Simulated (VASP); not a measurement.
# Pa (I4/mmm) in VASP: settings compared

The runs below take Pa through density of states, optical spectrum, with RPBE+D4, LDA.

Everything below comes from runs of VASP 6.6.1. Logs are shortened: lines on timing, memory, paths and dates and some standing lists are left out, and cuts for length are marked.

## (1) The undisturbed crystal

It takes space group I4/mmm (No. 139, tetragonal). Conventional cell: a = 3.925 Å, b = 3.925 Å, c = 3.238 Å, α = 90.00°, β = 90.00°, γ = 90.00°. Pa (site symmetry 4/mmm) has 10 Pa at 3.21 to 3.24 Å as nearest neighbours.

## (2) Density of states, RPBE+D4 (volume scaled by 1.15)

Pa.cif reads:

```cif
data_Pa
_cell_length_a 4.11218150
_cell_length_b 4.11218150
_cell_length_c 3.39241877
_cell_angle_alpha 90.00000000
_cell_angle_beta 90.00000000
_cell_angle_gamma 90.00000000
_space_group_name_H-M_alt 'I4/mmm'
_space_group_name_Hall '-I 4 2'
_space_group_IT_number 139
loop_
_space_group_symop_operation_xyz
'x,y,z'
'-x,-y,-z'
'-y,x,z'
'y,-x,-z'
'-x,-y,z'
'x,y,-z'
'y,-x,z'
'-y,x,-z'
'x,-y,-z'
'-x,y,z'
'-y,-x,-z'
'y,x,z'
'-x,y,-z'
'x,-y,z'
'y,x,-z'
'-y,-x,z'
'x+1/2,y+1/2,z+1/2'
'-x+1/2,-y+1/2,-z+1/2'
'-y+1/2,x+1/2,z+1/2'
'y+1/2,-x+1/2,-z+1/2'
'-x+1/2,-y+1/2,z+1/2'
'x+1/2,y+1/2,-z+1/2'
'y+1/2,-x+1/2,z+1/2'
'-y+1/2,x+1/2,-z+1/2'
'x+1/2,-y+1/2,-z+1/2'
'-x+1/2,y+1/2,z+1/2'
'-y+1/2,-x+1/2,-z+1/2'
'y+1/2,x+1/2,z+1/2'
'-x+1/2,y+1/2,-z+1/2'
'x+1/2,-y+1/2,z+1/2'
'y+1/2,x+1/2,-z+1/2'
'-y+1/2,-x+1/2,z+1/2'
loop_
_atom_site_label
_atom_site_type_symbol
_atom_site_symmetry_multiplicity
_atom_site_Wyckoff_symbol
_atom_site_fract_x
_atom_site_fract_y
_atom_site_fract_z
_atom_site_occupancy
Pa1 Pa 2 a 0.0000000000 0.0000000000 0.0000000000 1
```

POSCAR reads:

```
Pa
 1.0000000000000000
     4.1121815000000002    0.0000000000000000    0.0000000000000000
     0.0000000000000000    4.1121815000000002    0.0000000000000000
     0.0000000000000000    0.0000000000000000    3.3924187699999999
 Pa 
   2
Cartesian
  0.0000000000000000  0.0000000000000000  0.0000000000000000
  2.0560907500000001  2.0560907500000001  1.6962093850000000
```

INCAR.step1 reads:

```
PREC = Accurate ; ENCUT = 520
EDIFF = 1E-6 ; ISMEAR = 1
SIGMA = 0.1 ; LREAL = False
LASPH = True ; NELM = 100
ALGO = Fast ; ISIF = 2
LWAVE = False ; LCHARG = True
LMAXMIX = 6 ; GGA = RP
IVDW = 13
```

KPOINTS.step1 reads:

```
regular mesh
0
Gamma
  7 7 8
```

INCAR.step2 reads:

```
PREC = Accurate ; ENCUT = 520
EDIFF = 1E-6 ; ISMEAR = -5
SIGMA = 0.1 ; LREAL = False
LASPH = True ; NELM = 100
ALGO = Fast ; ISIF = 2
LWAVE = False ; LCHARG = False
LMAXMIX = 6 ; GGA = RP
IVDW = 13 ; LORBIT = 11
NEDOS = 1001 ; ICHARG = 11
```

KPOINTS.step2 reads:

```
regular mesh
0
Gamma
  11 11 12
```

Potentials or basis: VASP PAW PBE potentials, release 64 (Pa).

Command:

```console
$ ase convert -i cif -o vasp Pa.cif POSCAR
$ cat potpaw_PBE.64/Pa/POTCAR > POTCAR
$ cp INCAR.step1 INCAR
$ cp KPOINTS.step1 KPOINTS
$ mpirun -np 1 vasp_std > vasp.out
$ cp INCAR.step2 INCAR
$ cp KPOINTS.step2 KPOINTS
$ mpirun -np 1 vasp_std > vasp.out
```

OUTCAR:

```text
PREC = Accurate
   ENCUT = 520
   EDIFF = 1E-6
   ISMEAR = -5
   LREAL = False
   LASPH = True
   NELM = 100
   ISIF = 2
   GGA = RP
   IVDW = 13
   LORBIT = 11
   ICHARG = 11

 ion  position               nearest neighbor table
   1  0.000  0.000  0.000-   2 3.37   2 3.37   2 3.37   2 3.37   2 3.37   2 3.37   2 3.37   2 3.37

   2  0.500  0.500  0.500-   1 3.37   1 3.37   1 3.37   1 3.37   1 3.37   1 3.37   1 3.37   1 3.37

  LATTYP: Found a simple tetragonal cell.
 ALAT       =     4.1121815000
 C/A-ratio  =     0.8249681513

  Lattice vectors:

 A1 = (   4.1121815000,   0.0000000000,   0.0000000000)
 A2 = (   0.0000000000,   4.1121815000,   0.0000000000)
 A3 = (   0.0000000000,   0.0000000000,   3.3924187700)

Analysis of symmetry for initial positions (statically):
=====================================================================
 Subroutine PRICEL returns following result:

  LATTYP: Found a body centered tetragonal cell.
 ALAT       =     4.1121815000
 C/A-ratio  =     0.8249681513

  Lattice vectors:

 A1 = (  -2.0560907500,  -2.0560907500,  -1.6962093850)
 A2 = (   2.0560907500,   2.0560907500,  -1.6962093850)
 A3 = (   2.0560907500,  -2.0560907500,   1.6962093850)

   2 primitive cells build up your supercell.

 Routine SETGRP: Setting up the symmetry group for a
 simple tetragonal supercell.

 Subroutine GETGRP returns: Found 16 space group operations
 (whereof 16 operations were pure point group operations)
 out of a pool of 16 trial point group operations.

The static configuration has the point symmetry D_4h.

Analysis of symmetry for dynamics (positions and initial velocities):
=====================================================================
 Subroutine PRICEL returns following result:

  LATTYP: Found a body centered tetragonal cell.
 ALAT       =     4.1121815000
 C/A-ratio  =     0.8249681513

  Lattice vectors:

 A1 = (  -2.0560907500,  -2.0560907500,  -1.6962093850)
 A2 = (   2.0560907500,   2.0560907500,  -1.6962093850)
 A3 = (   2.0560907500,  -2.0560907500,   1.6962093850)

   2 primitive cells build up your supercell.

 Routine SETGRP: Setting up the symmetry group for a
 simple tetragonal supercell.

 Subroutine GETGRP returns: Found 16 space group operations
 (whereof 16 operations were pure point group operations)
 out of a pool of 16 trial point group operations.

The dynamic configuration has the point symmetry D_4h.

 Subroutine INISYM returns: Found 16 space group operations
 (whereof 16 operations are pure point group operations),
 and found     2 'primitive' translations

----------------------------------------------------------------------------------------

                                     Primitive cell

  volume of cell :      28.6830

  direct lattice vectors                    reciprocal lattice vectors
    -2.056090750 -2.056090750 -1.696209385     0.000000000 -0.243179928 -0.294774928
     2.056090750  2.056090750 -1.696209385     0.243179928  0.000000000 -0.294774928
     2.056090750 -2.056090750  1.696209385     0.243179928 -0.243179928  0.000000000

  length of vectors
     3.366325092  3.366325092  3.366325092     0.382137064  0.382137064  0.343908352

  position of ions in fractional coordinates (direct lattice)
     0.000000000  0.000000000  0.000000000

  ion indices of the primitive-cell ions
   primitive index   ion index
                 1           1

----------------------------------------------------------------------------------------

 KPOINTS: regular mesh

Automatic generation of k-mesh.
 Grid dimensions read from file:
 generate k-points for:   11   11   12

 Generating k-lattice:

  Cartesian coordinates                     Fractional coordinates (reciprocal lattice)
     0.022107266  0.000000000  0.000000000     0.090909091  0.000000000  0.000000000
     0.000000000  0.022107266  0.000000000     0.000000000  0.090909091  0.000000000
     0.000000000  0.000000000  0.024564577     0.000000000  0.000000000  0.083333333

  Length of vectors
     0.022107266  0.022107266  0.024564577

  Shift w.r.t. Gamma in fractional coordinates (k-lattice)
     0.000000000  0.000000000  0.000000000

 TETIRR: Found   2166 inequivalent tetrahedra from     8712

 Subroutine IBZKPT returns following result:
 ===========================================

 Found    147 irreducible k-points:

 Following reciprocal coordinates:
            Coordinates               Weight
  0.000000  0.000000  0.000000      1.000000
  0.090909  0.000000  0.000000      4.000000
  0.181818  0.000000  0.000000      4.000000
  0.272727  0.000000  0.000000      4.000000
  0.363636  0.000000  0.000000      4.000000
  0.454545  0.000000  0.000000      4.000000
[... 42 lines left out ...]
  0.090909  0.090909  0.166667      8.000000
  0.181818  0.090909  0.166667     16.000000
 [... further k-points ...]
   k-points           NKPTS =    147   k-points in BZ     NKDIM =    147   number of bands    NBANDS=     17
   number of dos      NEDOS =   1001   number of ions     NIONS =      2
   total plane-waves  NPLWV =  28672
   dimension x,y,z NGX =    32 NGY =   32 NGZ =   28
   dimension x,y,z NGXF=    64 NGYF=   64 NGZF=   56
   ions per type =               2
   NGX,Y,Z   is equivalent  to a cutoff of  12.94, 12.94, 13.72 a.u.
   NGXF,Y,Z  is equivalent  to a cutoff of  25.87, 25.87, 27.44 a.u.
 SYSTEM =  unknown system
   PREC   = accura    normal or accurate (medium, high low for compatibility)
   ISTART =      0    job   : 0-new  1-cont  2-samecut
   ICHARG =     11    charge: 1-file 2-atom 10-const
   ISPIN  =      1    spin polarized calculation?
   LNONCOLLINEAR =      F non collinear calculations
   LSORBIT =      F    spin-orbit coupling
   LASPH  =      T    aspherical Exc in radial PAW
   ENCUT  =  520.0 eV  38.22 Ry    6.18 a.u.   7.65  7.65  6.31*2*pi/ulx,y,z
   NELM   =    100;   NELMIN=  2; NELMDL=  0     # of ELM steps
   EDIFF  = 0.1E-05   stopping-criterion for ELM
   LREAL  =      F    real-space projection
   EDIFFG = 0.1E-04   stopping-criterion for IOM
   NSW    =      0    number of steps for IOM
   IBRION =     -1    ionic relax: 0-MD 1-quasi-New 2-CG
   NFREE  =      0    steps in history (QN), initial steepest desc. (CG)
   ISIF   =      2    stress and relaxation
   ISYM   =      2    0-nonsym 1-usesym 2-fastsym
   POTIM  = 0.5000    time-step for ionic-motion
   TEBEG  =    0.0;   TEEND  =   0.0 temperature during run
   PSTRESS=    0.0 pullay stress
   NELECT =      26.0000    total number of electrons
   NUPDOWN=      -1.0000    fix difference up-down
   EMIN   =  10.00;   EMAX   =-10.00  energy-range for DOS
   EFERMI =   0.00;   METHOD = LEGACY
   ISMEAR =    -5;   SIGMA  =   0.10  broadening in eV -4-tet -1-fermi 0-gaus
   EFERMI_NEDOS =   21; number of points for ismear=-14 and -15
   IALGO  =     68    algorithm
   IMIX   =      4    mixing-type and parameters
     AMIX     =   0.40;   BMIX     =  1.00
     AMIX_MAG =   1.60;   BMIX_MAG =  1.00
  volume/ion in A,a.u.               =      28.68       193.56
  Fermi-wavevector in a.u.,A,eV,Ry     =   1.257519  2.376367 21.515633  1.581354
  Thomas-Fermi vector in A             =   2.391174
   LORBIT       =     11    0 simple, 1 ext, 2 COOP (PROOUT), +10 PAW based schemes
   GGA     = RP    functional components
   LHFCALC =     F    Hartree Fock is set to
   AEXX    =    0.0000 exact exchange contribution
   IVDW    =    13    specifies the selected vdW correction
   LEPSILON=     F    determine dielectric tensor
   LRPA    =     F    only Hartree local field effects (RPA)
 non-spin polarized calculation
 RMM-DIIS sequential band-by-band and
 Fermi weights with tetrahedron method with Bloechl corrections
  energy-cutoff  :      520.00
  volume of cell :       57.37
 maximum number of plane-waves:      1565
 NGX is ok and might be reduce to    32

 number of electron      26.0000004 magnetization

 Free energy of the ion-electron system (eV)
  ---------------------------------------------------
  ext. energy  EPLUGINS =         0.00000000
  ---------------------------------------------------
  free energy    TOTEN  =       -17.55368027 eV

  energy without entropy =      -17.55368027  energy(sigma->0) =      -17.55368027

 E-fermi :  10.9765     XC(G=0): -11.4177

 val. band max:       11.0239530779   @ k =   0.1818   0.1818   0.5000
 cond. band min:      10.8956061696   @ k =   0.2727   0.0000   0.2500
 fundamental gap:     -0.1283469082
 Fermi energy:        10.9765399002

 k-point     1 :       0.0000    0.0000    0.0000
  band No.  band energies     occupation
      1     -31.1035      2.00000
      2     -30.6614      2.00000
      3      -8.2046      2.00000
      4      -8.2046      2.00000
      5      -7.0570      2.00000
      6      -6.2465      2.00000
[... 9 lines left out ...]
     16      11.5240      0.00000
     17      11.9847      0.00000

 k-point     2 :       0.0909    0.0000    0.0000
  band No.  band energies     occupation
      1     -31.0942      2.00000
      2     -30.6699      2.00000
      3      -8.1932      2.00000
      4      -8.1699      2.00000
      5      -7.0340      2.00000
      6      -6.3267      2.00000
[... 9 lines left out ...]
     16      11.5347      0.00000
     17      11.8431      0.00000

 k-point     3 :       0.1818    0.0000    0.0000
  band No.  band energies     occupation
      1     -31.0671      2.00000
      2     -30.6950      2.00000
      3      -8.1542      2.00000
      4      -8.0676      2.00000
      5      -6.9668      2.00000
      6      -6.5453      2.00000
[... 9 lines left out ...]
     16      11.5741      0.00000
     17      11.7779      0.00000

 k-point     4 :       0.2727    0.0000    0.0000
  band No.  band energies     occupation
      1     -31.0246      2.00000
      2     -30.7348      2.00000
      3      -8.0756      2.00000
      4      -7.9034      2.00000
      5      -6.8603      2.00000
      6      -6.8492      2.00000
[... 9 lines left out ...]
     16      11.6536      0.00000
     17      11.7399      0.00000
[... 663 lines left out ...]
      1     -30.9243      2.00000
      2     -30.8076      2.00000
      3      -8.5684      2.00000
      4      -8.1546      2.00000
      5      -6.9831      2.00000
      6      -6.5548      2.00000
[... 9 lines left out ...]
     16      11.8234      0.00000
     17      12.0895      0.00000

 k-point    39 :       0.4545    0.2727    0.0833
  band No.  band energies     occupation
      1     -30.8846      2.00000
      2     -30.8446      2.00000
      3      -8.5219      2.00000
      4      -8.3820      2.00000
      5      -6.7735      2.00000
      6      -6.5891      2.00000
[... 9 lines left out ...]
     16      11.9330      0.00000
     17      12.1448      0.00000

 k-point    40 :       0.3636    0.3636    0.0833
  band No.  band energies     occupation
      1     -30.9004      2.00000
      2     -30.8263      2.00000
      3      -8.6754      2.00000
      4      -8.4198      2.00000
      5      -6.8033      2.00000
      6      -6.4752      2.00000
[... 9 lines left out ...]
     16      11.8925      0.00000
     17      11.9980      0.00000

 [... further k-points ...]

------------------------ aborting loop because EDIFF is reached ----------------------------------------

  DFT-D4 for vdW energy calculation

  Edisp (eV):   -1.70564

  FORCE on cell =-STRESS in cart. coord.  units (eV):
  Direction    XX          YY          ZZ          XY          YZ          ZX
  --------------------------------------------------------------------------------------
  -------------------------------------------------------------------------------------
  Total      -4.53984    -4.53984    -5.23474     0.00000    -0.00000     0.00000
  in kB    -126.79363  -126.79363  -146.20144     0.00000    -0.00000     0.00000
  external pressure =     -133.26 kB  Pullay stress =        0.00 kB

 VOLUME and BASIS-vectors are now :
 -----------------------------------------------------------------------------
  energy-cutoff  :      520.00
  volume of cell :       57.37
      direct lattice vectors                 reciprocal lattice vectors
     4.112181500  0.000000000  0.000000000     0.243179928  0.000000000  0.000000000
     0.000000000  4.112181500  0.000000000     0.000000000  0.243179928  0.000000000
     0.000000000  0.000000000  3.392418770     0.000000000  0.000000000  0.294774928

 POSITION                                       TOTAL-FORCE (eV/Angst)
 -----------------------------------------------------------------------------------
      0.00000      0.00000      0.00000         0.000000     -0.000000     -0.000000
      2.05609      2.05609      1.69621        -0.000000      0.000000      0.000000
 -----------------------------------------------------------------------------------
    total drift:                                0.000000     -0.000000     -0.000000

  FREE ENERGIE OF THE ION-ELECTRON SYSTEM (eV)
  ---------------------------------------------------
  free  energy   TOTEN  =       -19.2593207609 eV

  energy  without entropy=      -19.2593207609  energy(sigma->0) =      -19.25932076

 total charge

# of ion       s       p       d       f       tot
--------------------------------------------------
    1        2.234   5.762   1.499   1.246  10.742
    2        2.234   5.762   1.499   1.246  10.742
--------------------------------------------------
tot          4.469  11.525   2.998   2.492  21.484
```

It took 6 min on 1 thread of Intel Xeon Platinum 8559C (Emerald Rapids), shared host; peak memory 0.28 GiB.

What came out:

```yaml
Valence_electrons_inside_the_program's_atomic_spheres: Pa 10.74
Dispersion_energy_per_atom: -0.853 eV
```

Levels at points of the mesh, in eV from the Fermi level:
```
           k point  band 11  band 12  band 13  band 14  band 15  band 16
(0.00, 0.00, 0.00)    -2.74    -0.18    -0.18     0.02     0.47     0.55
(0.00, 0.00, 0.50)    -0.42    -0.42    -0.26    -0.26    -0.26    -0.26
```

States per cell in windows of 0.5 eV (zero at the Fermi level; states under -8 eV left out):
```tsv
from (eV)	total	Pa1_f	Pa2_f	Pa1_d	Pa2_d	Pa1_s	Pa2_s
-8.0	0.00	0.00	0.00	0.00	0.00	0.00	0.00
-7.5	0.00	0.00	0.00	0.00	0.00	0.00	0.00
-7.0	0.00	0.00	0.00	0.00	0.00	0.00	0.00
-6.5	0.00	0.00	0.00	0.00	0.00	0.00	0.00
-6.0	0.00	0.00	0.00	0.00	0.00	0.00	0.00
-5.5	0.00	0.00	0.00	0.00	0.00	0.00	0.00
-5.0	0.00	0.00	0.00	0.00	0.00	0.00	0.00
-4.5	0.03	0.00	0.00	0.00	0.00	0.00	0.00
-4.0	0.06	0.00	0.00	0.00	0.00	0.01	0.01
-3.5	0.11	0.00	0.00	0.01	0.01	0.01	0.01
-3.0	0.71	0.01	0.01	0.10	0.10	0.05	0.05
-2.5	1.37	0.04	0.04	0.23	0.23	0.07	0.07
-2.0	1.55	0.08	0.08	0.27	0.27	0.05	0.05
-1.5	1.25	0.09	0.09	0.26	0.26	0.02	0.02
-1.0	2.38	0.38	0.38	0.38	0.38	0.02	0.02
-0.5	2.57	0.66	0.66	0.24	0.24	0.02	0.02
0.0	3.22	1.13	1.13	0.16	0.16	0.02	0.02
0.5	4.60	1.91	1.91	0.13	0.13	0.01	0.01
1.0	0.34	0.14	0.14	0.02	0.02	0.00	0.00
1.5	0.00	0.00	0.00	0.00	0.00	0.00	0.00
2.0	0.00	0.00	0.00	0.00	0.00	0.00	0.00
2.5	0.00	0.00	0.00	0.00	0.00	0.00	0.00
```

Caveat: the PAW data sets were made with another functional, which shifts forces and pressure a little; spin-orbit coupling is left out, which moves the levels of the heavy elements; pairwise dispersion overbinds metals, which lowers pressure and volume; tetrahedron occupations give inexact forces and stress in metals.

(Part 1 of 2 ends here.)
